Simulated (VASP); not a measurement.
# ScCd (Pm-3m) in VASP: notebook

Runs on ScCd. Level: PBEsol. Tasks: relaxation of cell and atoms.

Everything below comes from runs of VASP 6.6.1. Logs are shortened: lines on timing, memory, paths and dates and some standing lists are left out, and cuts for length are marked.

## 1. The cell of the first run

Symmetry: Pm-3m, No. 221, cubic system. The conventional cell has a = 3.485 Å, b = 3.485 Å, c = 3.485 Å, α = 90.00°, β = 90.00°, γ = 90.00°. Sc (site symmetry m-3m) has 8 Cd at 3.02 Å and 6 Sc at 3.49 Å within 4.0 Å. Cd (site symmetry m-3m) has 8 Sc at 3.02 Å and 6 Cd at 3.49 Å within 4.0 Å.

## 2. Relaxation of cell and atoms, PBEsol, target pressure 1 GPa, at which the enthalpy is minimised

Contents of INCAR:

```
  PREC = Accurate
  ENCUT = 600
  EDIFF = 1E-6
  ISMEAR = -1
  SIGMA = 0.1
  LREAL = F
  LASPH = T
  NELM = 80
  ALGO = Normal
  ISIF = 3
  LWAVE = F
  LCHARG = F
  GGA = PS
  IBRION = 2
  NSW = 100
  EDIFFG = -0.002
  PSTRESS = 10.0
```

Contents of KPOINTS:

```
regular mesh
0
Gamma
  14 14 14
```

Contents of POSCAR:

```
ScCd
1.0
    3.4853812441      0.0000000000      0.0000000000
    0.0000000000      3.4853812441      0.0000000000
    0.0000000000      0.0000000000      3.4853812441
Sc Cd
1 1
Direct
    0.5000000000      0.5000000000      0.5000000000
    0.0000000000      0.0000000000      0.0000000000
```

Potentials or basis: VASP PAW PBE potentials, release 64 (Sc_sv, Cd).

On the command line:

```sh
> cat potpaw_PBE.64/Sc_sv/POTCAR potpaw_PBE.64/Cd/POTCAR > POTCAR
> mpirun -np 1 vasp_std > vasp.out
```

OUTCAR:

```text
PREC = Accurate
   ENCUT = 600
   EDIFF = 1E-6
   ISMEAR = -1
   LREAL = F
   LASPH = T
   NELM = 80
   ISIF = 3
   GGA = PS
   IBRION = 2
   NSW = 100
   EDIFFG = -0.002
   PSTRESS = 10.0

 ion  position               nearest neighbor table
   1  0.500  0.500  0.500-   2 3.02   2 3.02   2 3.02   2 3.02   2 3.02   2 3.02   2 3.02   2 3.02

   2  0.000  0.000  0.000-   1 3.02   1 3.02   1 3.02   1 3.02   1 3.02   1 3.02   1 3.02   1 3.02

  LATTYP: Found a simple cubic cell.
 ALAT       =     3.4853812441

  Lattice vectors:

 A1 = (   3.4853812441,   0.0000000000,   0.0000000000)
 A2 = (   0.0000000000,   3.4853812441,   0.0000000000)
 A3 = (   0.0000000000,   0.0000000000,   3.4853812441)

Analysis of symmetry for initial positions (statically):
=====================================================================
 Subroutine PRICEL returns:
 Original cell was already a primitive cell.

 Routine SETGRP: Setting up the symmetry group for a
 simple cubic supercell.

 Subroutine GETGRP returns: Found 48 space group operations
 (whereof 48 operations were pure point group operations)
 out of a pool of 48 trial point group operations.

The static configuration has the point symmetry O_h .

Analysis of symmetry for dynamics (positions and initial velocities):
=====================================================================
 Subroutine PRICEL returns:
 Original cell was already a primitive cell.

 Routine SETGRP: Setting up the symmetry group for a
 simple cubic supercell.

 Subroutine GETGRP returns: Found 48 space group operations
 (whereof 48 operations were pure point group operations)
 out of a pool of 48 trial point group operations.

The dynamic configuration has the point symmetry O_h .

 Subroutine INISYM returns: Found 48 space group operations
 (whereof 48 operations are pure point group operations),
 and found     1 'primitive' translations

----------------------------------------------------------------------------------------

                                     Primitive cell

  volume of cell :      42.3400

  direct lattice vectors                    reciprocal lattice vectors
     3.485381244  0.000000000  0.000000000     0.286912659  0.000000000  0.000000000
     0.000000000  3.485381244  0.000000000     0.000000000  0.286912659  0.000000000
     0.000000000  0.000000000  3.485381244     0.000000000  0.000000000  0.286912659

  length of vectors
     3.485381244  3.485381244  3.485381244     0.286912659  0.286912659  0.286912659

  position of ions in fractional coordinates (direct lattice)
     0.500000000  0.500000000  0.500000000
     0.000000000  0.000000000  0.000000000

  ion indices of the primitive-cell ions
   primitive index   ion index
                 1           1
                 2           2

----------------------------------------------------------------------------------------

 KPOINTS: regular mesh

Automatic generation of k-mesh.
 Grid dimensions read from file:
 generate k-points for:   14   14   14

 Generating k-lattice:

  Cartesian coordinates                     Fractional coordinates (reciprocal lattice)
     0.020493761  0.000000000  0.000000000     0.071428571  0.000000000  0.000000000
     0.000000000  0.020493761  0.000000000     0.000000000  0.071428571  0.000000000
     0.000000000  0.000000000  0.020493761     0.000000000  0.000000000  0.071428571

  Length of vectors
     0.020493761  0.020493761  0.020493761

  Shift w.r.t. Gamma in fractional coordinates (k-lattice)
     0.000000000  0.000000000  0.000000000

 Subroutine IBZKPT returns following result:
 ===========================================

 Found    120 irreducible k-points:

 Following reciprocal coordinates:
            Coordinates               Weight
  0.000000  0.000000  0.000000      1.000000
  0.071429  0.000000  0.000000      6.000000
  0.142857  0.000000  0.000000      6.000000
  0.214286  0.000000  0.000000      6.000000
  0.285714  0.000000  0.000000      6.000000
  0.357143  0.000000  0.000000      6.000000
[... 16 lines left out ...]
  0.285714  0.214286  0.000000     24.000000
  0.357143  0.214286  0.000000     24.000000
 [... further k-points ...]
   k-points           NKPTS =    120   k-points in BZ     NKDIM =    120   number of bands    NBANDS=     15
   number of dos      NEDOS =    301   number of ions     NIONS =      2
   total plane-waves  NPLWV =  21952
   dimension x,y,z NGX =    28 NGY =   28 NGZ =   28
   dimension x,y,z NGXF=    56 NGYF=   56 NGZF=   56
   ions per type =               1   1
   NGX,Y,Z   is equivalent  to a cutoff of  13.36, 13.36, 13.36 a.u.
   NGXF,Y,Z  is equivalent  to a cutoff of  26.71, 26.71, 26.71 a.u.
 SYSTEM =  unknown system
   PREC   = accura    normal or accurate (medium, high low for compatibility)
   ISTART =      0    job   : 0-new  1-cont  2-samecut
   ICHARG =      2    charge: 1-file 2-atom 10-const
   ISPIN  =      1    spin polarized calculation?
   LNONCOLLINEAR =      F non collinear calculations
   LSORBIT =      F    spin-orbit coupling
   LASPH  =      T    aspherical Exc in radial PAW
   ENCUT  =  600.0 eV  44.10 Ry    6.64 a.u.   6.96  6.96  6.96*2*pi/ulx,y,z
   NELM   =     80;   NELMIN=  2; NELMDL= -5     # of ELM steps
   EDIFF  = 0.1E-05   stopping-criterion for ELM
   LREAL  =      F    real-space projection
   EDIFFG = -.2E-02   stopping-criterion for IOM
   NSW    =    100    number of steps for IOM
   IBRION =      2    ionic relax: 0-MD 1-quasi-New 2-CG
   NFREE  =      1    steps in history (QN), initial steepest desc. (CG)
   ISIF   =      3    stress and relaxation
   ISYM   =      2    0-nonsym 1-usesym 2-fastsym
   POTIM  = 0.5000    time-step for ionic-motion
   TEBEG  =    0.0;   TEEND  =   0.0 temperature during run
   PSTRESS=   10.0 pullay stress
   NELECT =      23.0000    total number of electrons
   NUPDOWN=      -1.0000    fix difference up-down
   EMIN   =  10.00;   EMAX   =-10.00  energy-range for DOS
   EFERMI =   0.00;   METHOD = LEGACY
   ISMEAR =    -1;   SIGMA  =   0.10  broadening in eV -4-tet -1-fermi 0-gaus
   EFERMI_NEDOS =   21; number of points for ismear=-14 and -15
   IALGO  =     38    algorithm
   IMIX   =      4    mixing-type and parameters
     AMIX     =   0.40;   BMIX     =  1.00
     AMIX_MAG =   1.60;   BMIX_MAG =  1.00
  volume/ion in A,a.u.               =      21.17       142.86
  Fermi-wavevector in a.u.,A,eV,Ry     =   1.335777  2.524252 24.276862  1.784299
  Thomas-Fermi vector in A             =   2.464455
   LORBIT       =      0    0 simple, 1 ext, 2 COOP (PROOUT), +10 PAW based schemes
   GGA     = PS    functional components
   LHFCALC =     F    Hartree Fock is set to
   AEXX    =    0.0000 exact exchange contribution
   IVDW    =     0    specifies the selected vdW correction
   LEPSILON=     F    determine dielectric tensor
   LRPA    =     F    only Hartree local field effects (RPA)
 conjugate gradient relaxation of ions
 non-spin polarized calculation
  energy-cutoff  :      600.00
  volume of cell :       42.34
 maximum number of plane-waves:      1428
 NGX is ok and might be reduce to    28
   NGX = 13   NGY = 13   NGZ = 13

--------------------------------------- Ionic step        1  -------------------------------------------

 number of electron      23.0000012 magnetization

 Free energy of the ion-electron system (eV)
  ---------------------------------------------------
  ext. energy  EPLUGINS =         0.00000000
  ---------------------------------------------------
  free energy    TOTEN  =        -8.50460611 eV

  energy without entropy =       -8.43856572  energy(sigma->0) =       -8.47158592

------------------------ aborting loop because EDIFF is reached ----------------------------------------

  FORCE on cell =-STRESS in cart. coord.  units (eV):
  Direction    XX          YY          ZZ          XY          YZ          ZX
  --------------------------------------------------------------------------------------
  -------------------------------------------------------------------------------------
  Total        0.0174283      0.0174283      0.0174283     -0.0000000     -0.0000000      0.0000000
  in kB        0.6595004      0.6595004      0.6595004     -0.0000000     -0.0000000      0.0000000
  external PRESSURE =      -9.3404996 kB  Pullay stress =      10.0000000 kB
[... 61 lines left out ...]
  enthalpy is  TOTEN    =        -8.2411622566 eV   P V=        0.2595730999

--------------------------------------- Ionic step        3  -------------------------------------------

 number of electron      23.0000010 magnetization

 Free energy of the ion-electron system (eV)
  ---------------------------------------------------
  ext. energy  EPLUGINS =         0.00000000
  ---------------------------------------------------
  free energy    TOTEN  =        -8.50301831 eV

  energy without entropy =       -8.43704573  energy(sigma->0) =       -8.47003202

 E-fermi :   3.7943     XC(G=0): -11.0372

 val. band max:        3.7759340999   @ k =   0.2143   0.2143   0.1429
 cond. band min:       3.8007086309   @ k =   0.2857   0.2143   0.2143
 fundamental gap:      0.0247745310
 Fermi energy:         3.7942818849

 k-point     1 :       0.0000    0.0000    0.0000
  band No.  band energies     occupation
      1     -45.8428      2.00000
      2     -24.5085      2.00000
      3     -24.5085      2.00000
      4     -24.5085      2.00000
      5      -5.1223      2.00000
      6      -5.1223      2.00000
      7      -4.6350      2.00000
      8      -4.6350      2.00000
      9      -4.6350      2.00000
     10      -3.7451      2.00000
     11       3.9855      0.25740
     12       3.9855      0.25740
     13       6.3914      0.00000
     14       6.3914      0.00000
     15       6.3914      0.00000
[... 397 lines left out ...]
 k-point    24 :       0.3571    0.2143    0.0000
  band No.  band energies     occupation
      1     -45.8312      2.00000
      2     -24.6061      2.00000
      3     -24.5480      2.00000
      4     -24.4965      2.00000
      5      -4.9646      2.00000
      6      -4.8897      2.00000
      7      -4.7625      2.00000
      8      -4.6820      2.00000
      9      -4.6787      2.00000
     10      -1.3372      2.00000
     11       2.2421      2.00000
     12       3.9713      0.29111
     13       4.6433      0.00041
     14       5.2832      0.00000
     15       6.0824      0.00000

 [... further k-points ...]
[... 5 lines left out ...]
  --------------------------------------------------------------------------------------
  -------------------------------------------------------------------------------------
  Total        0.2586516      0.2586516      0.2586516     -0.0000000     -0.0000000     -0.0000000
  in kB        9.8955954      9.8955954      9.8955954     -0.0000000     -0.0000000     -0.0000000
  external PRESSURE =      -0.1044046 kB  Pullay stress =      10.0000000 kB
[... 17 lines left out ...]
  FREE ENERGIE OF THE ION-ELECTRON SYSTEM (eV)
  ---------------------------------------------------
  free  energy   TOTEN  =        -8.5030183137 eV

  energy  without entropy=       -8.4370457342  energy(sigma->0) =       -8.47003202

  enthalpy is  TOTEN    =        -8.2416378048 eV   P V=        0.2613805089

 reached required accuracy - stopping structural energy minimisation
```

It took 2.1 min on 1 thread of Intel Xeon 6975P-C, shared host; peak memory 0.24 GiB.

What came out:

```yaml
Free_energy: -8.5030 eV
Relaxed_volume: 20.94 Å³/atom
Relaxed_cell: a = 3.473 Å, b = 3.473 Å, c = 3.473 Å, α = 90.00°, β = 90.00°, γ = 90.00°
Space_group_after_relaxing_to_0.05_Å: Pm-3m (No. 221)
Energy_change_on_relaxing_the_enthalpy_is_what_falls: +0.8 meV/atom
Ionic_steps: 3
Pressure_after_relaxing: 1.0 GPa
```

The path:
```
step  energy change (eV)  largest force (eV/Å)  pressure (GPa)  volume (Å³)
   1              0.0000                0.0000            0.07        42.34
   2              0.0039                0.0000            1.58        41.59
   3              0.0016                0.0000            0.99        41.88
```

Final structure:
```cif
data_structure
_symmetry_space_group_name_H-M 'P 1'
_symmetry_Int_Tables_number 1
_cell_length_a 3.4727
_cell_length_b 3.4727
_cell_length_c 3.4727
_cell_angle_alpha 90.000
_cell_angle_beta 90.000
_cell_angle_gamma 90.000
_cell_volume 41.88
loop_
_atom_site_label
_atom_site_type_symbol
_atom_site_fract_x
_atom_site_fract_y
_atom_site_fract_z
_atom_site_occupancy
Sc1 Sc 0.50000 0.50000 0.50000 1
Cd1 Cd 0.00000 0.00000 0.00000 1
```

Caveat: the cell is relaxed towards a set pressure, so the enthalpy falls and the energy may rise; the PAW data sets were made with another functional, which shifts forces and pressure a little.

## 3. Relaxation of cell and atoms, PBEsol, target pressure 2 GPa, at which the enthalpy is minimised

Contents of INCAR:

```
PREC = Accurate ; ENCUT = 600
EDIFF = 1E-6 ; ISMEAR = -1
SIGMA = 0.1 ; LREAL = False
LASPH = True ; NELM = 100
ALGO = Normal ; ISIF = 3
LWAVE = False ; LCHARG = False
GGA = PS ; IBRION = 2
NSW = 100 ; EDIFFG = -0.002
PSTRESS = 20.0
```

Contents of KPOINTS:

```
Automatic mesh
0
Gamma
  14 14 14
```

POSCAR is that of step 2.

Potentials or basis: VASP PAW PBE potentials, release 64 (Sc_sv, Cd).

On the command line:

```sh
> cat potpaw_PBE.64/Sc_sv/POTCAR potpaw_PBE.64/Cd/POTCAR > POTCAR
> mpirun -np 1 vasp_std > vasp.out
```

Run time: 2.4 min. Hardware: 1 thread of Intel Xeon 6975P-C, shared host; peak memory 0.25 GiB.

Results (log left out):

```yaml
Free_energy: -8.4984 eV
Relaxed_volume: 20.69 Å³/atom
Relaxed_cell: a = 3.459 Å, b = 3.459 Å, c = 3.459 Å, α = 90.00°, β = 90.00°, γ = 90.00°
Space_group_after_relaxing_to_0.05_Å: Pm-3m (No. 221)
Energy_change_on_relaxing_the_enthalpy_is_what_falls: +3.1 meV/atom
Ionic_steps: 3
Pressure_after_relaxing: 2.0 GPa
```

Step by step:
| step | energy change (eV) | largest force (eV/Å) | pressure (GPa) | volume (Å³) |
| --- | --- | --- | --- | --- |
| 1 | 0.0000 | 0.0000 | 0.07 | 42.34 |
| 2 | 0.0156 | 0.0000 | 3.22 | 40.79 |
| 3 | 0.0062 | 0.0000 | 1.99 | 41.37 |

Final structure:
```
Sc Cd
1.0
     3.45862    0.00000    0.00000
     0.00000    3.45862    0.00000
     0.00000    0.00000    3.45862
Sc Cd
1 1
Cartesian
  1.7293 1.7293 1.7293
  0.0000 0.0000 0.0000
```

Levels at points of the mesh, in eV from the Fermi level:
```csv
k point,band 8,band 9,band 10,band 11,band 12,band 13,band 14,band 15
"(0.00, 0.00, 0.00)",-8.45,-8.45,-7.59,0.19,0.19,2.64,2.64,2.64
"(0.50, 0.00, 0.00)",-8.56,-8.40,-4.27,-3.72,0.18,1.03,1.03,2.55
"(0.50, 0.50, 0.00)",-8.65,-8.13,-3.20,-0.80,-0.80,0.32,2.03,2.03
"(0.50, 0.50, 0.50)",-8.12,-8.12,-1.62,-1.62,-1.62,1.47,3.30,3.30
```

Caveat: the cell is relaxed towards a set pressure, so the enthalpy falls and the energy may rise; the PAW data sets were made with another functional, which shifts forces and pressure a little.
